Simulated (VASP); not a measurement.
# CuF2: equation of state with PBEsol

The system is CuF2.

```xyz
3
Lattice="3.7470 0.0000 0.0000 0.0000 3.7470 0.0000 0.0000 0.0000 3.6073" Properties=species:S:1:pos:R:3 pbc="T T T"
Cu    0.0000    0.0000    0.0000
F     0.0000    1.8735    0.0000
F     1.8735    0.0000    0.0000
```

The cell comes from a database or a generator and needn't be the stable form of this composition.

```yaml
Program: VASP 6.6.1
Task: equation of state
Functional: PBEsol
Potentials_or_basis: VASP PAW PBE potentials, release 64 (Cu, F)
Cutoff: 520 eV
k_mesh: 7 × 7 × 7
Occupations: fermi-dirac, width 0.05 eV
Spin: no spin polarisation
```

| Property | Result |
| --- | --- |
| Equilibrium volume | 16.31 Å³/atom |
| Bulk modulus at fixed shape and positions | 78 GPa |
| Pressure derivative of the bulk modulus | 4.8 |

Energy against volume, from the lowest point:
```csv
volume (Å³/atom),energy (meV/atom)
15.869,2.90
16.207,0.00
16.545,0.64
16.882,4.40
17.220,10.93
17.558,19.91
17.895,31.11
```

All runs of the series together: 3.4 min on 1 thread of Intel(R) Xeon(R) Platinum 8259CL CPU @ 2.50GHz (Skylake/Cascade Lake), on a shared host.

Caveat: the cell was scaled at fixed shape and fractional positions, which overstates the stiffness of a crystal with free parameters, most of all of layers and chains; the PAW data sets were made with another functional, which shifts forces and pressure a little; the run has no spin polarisation.
